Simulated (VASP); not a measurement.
A run of VASP 6.6.1:

The input INCAR:

```
ALGO = Normal ; EDIFF = 1E-6
ENCUT = 520 ; GGA = PE
ISIF = 2 ; ISMEAR = 0
ISPIN = 2 ; LASPH = T
LCHARG = F ; LMAXMIX = 6
LORBIT = 11 ; LREAL = F
LWAVE = F ; MAGMOM = 5 1 0 0
NELM = 120 ; PREC = Accurate
SIGMA = 0.028999999999999998
```

File KPOINTS:

```
k-points
0
Gamma
  7 7 7
```

POSCAR

```
SmNiC2
1.0
    3.7546733400      0.0000000000      0.0000000000
    0.0000000000      2.2501404000      3.0249769100
    0.0000000000     -2.2501404000      3.0249769100
Sm Ni C
1 1 2
Direct
    0.0000000000      0.0004010700      0.0004010700
    0.5000000000      0.6113575600      0.6113575600
    0.5000000000      0.1501371400      0.4531042400
    0.5000000000      0.4531042400      0.1501371400
```

Potentials or basis: VASP PAW PBE potentials, release 64 (Sm, Ni, C).

Launch:

```bash
$ cat potpaw_PBE.64/Sm/POTCAR potpaw_PBE.64/Ni/POTCAR potpaw_PBE.64/C/POTCAR > POTCAR
$ mpirun -np 1 vasp_std > vasp.out
```

Hardware: 1 thread of AMD EPYC 7R13 Processor (Zen 3), on a shared host.

Problem. How long does it take, and how much memory?

Solution. It took 7.6 min on 1 thread of AMD EPYC 7R13 Processor (Zen 3), on a shared host, peak memory 0.26 GiB. Counts: scf iterations 32, k points 64.
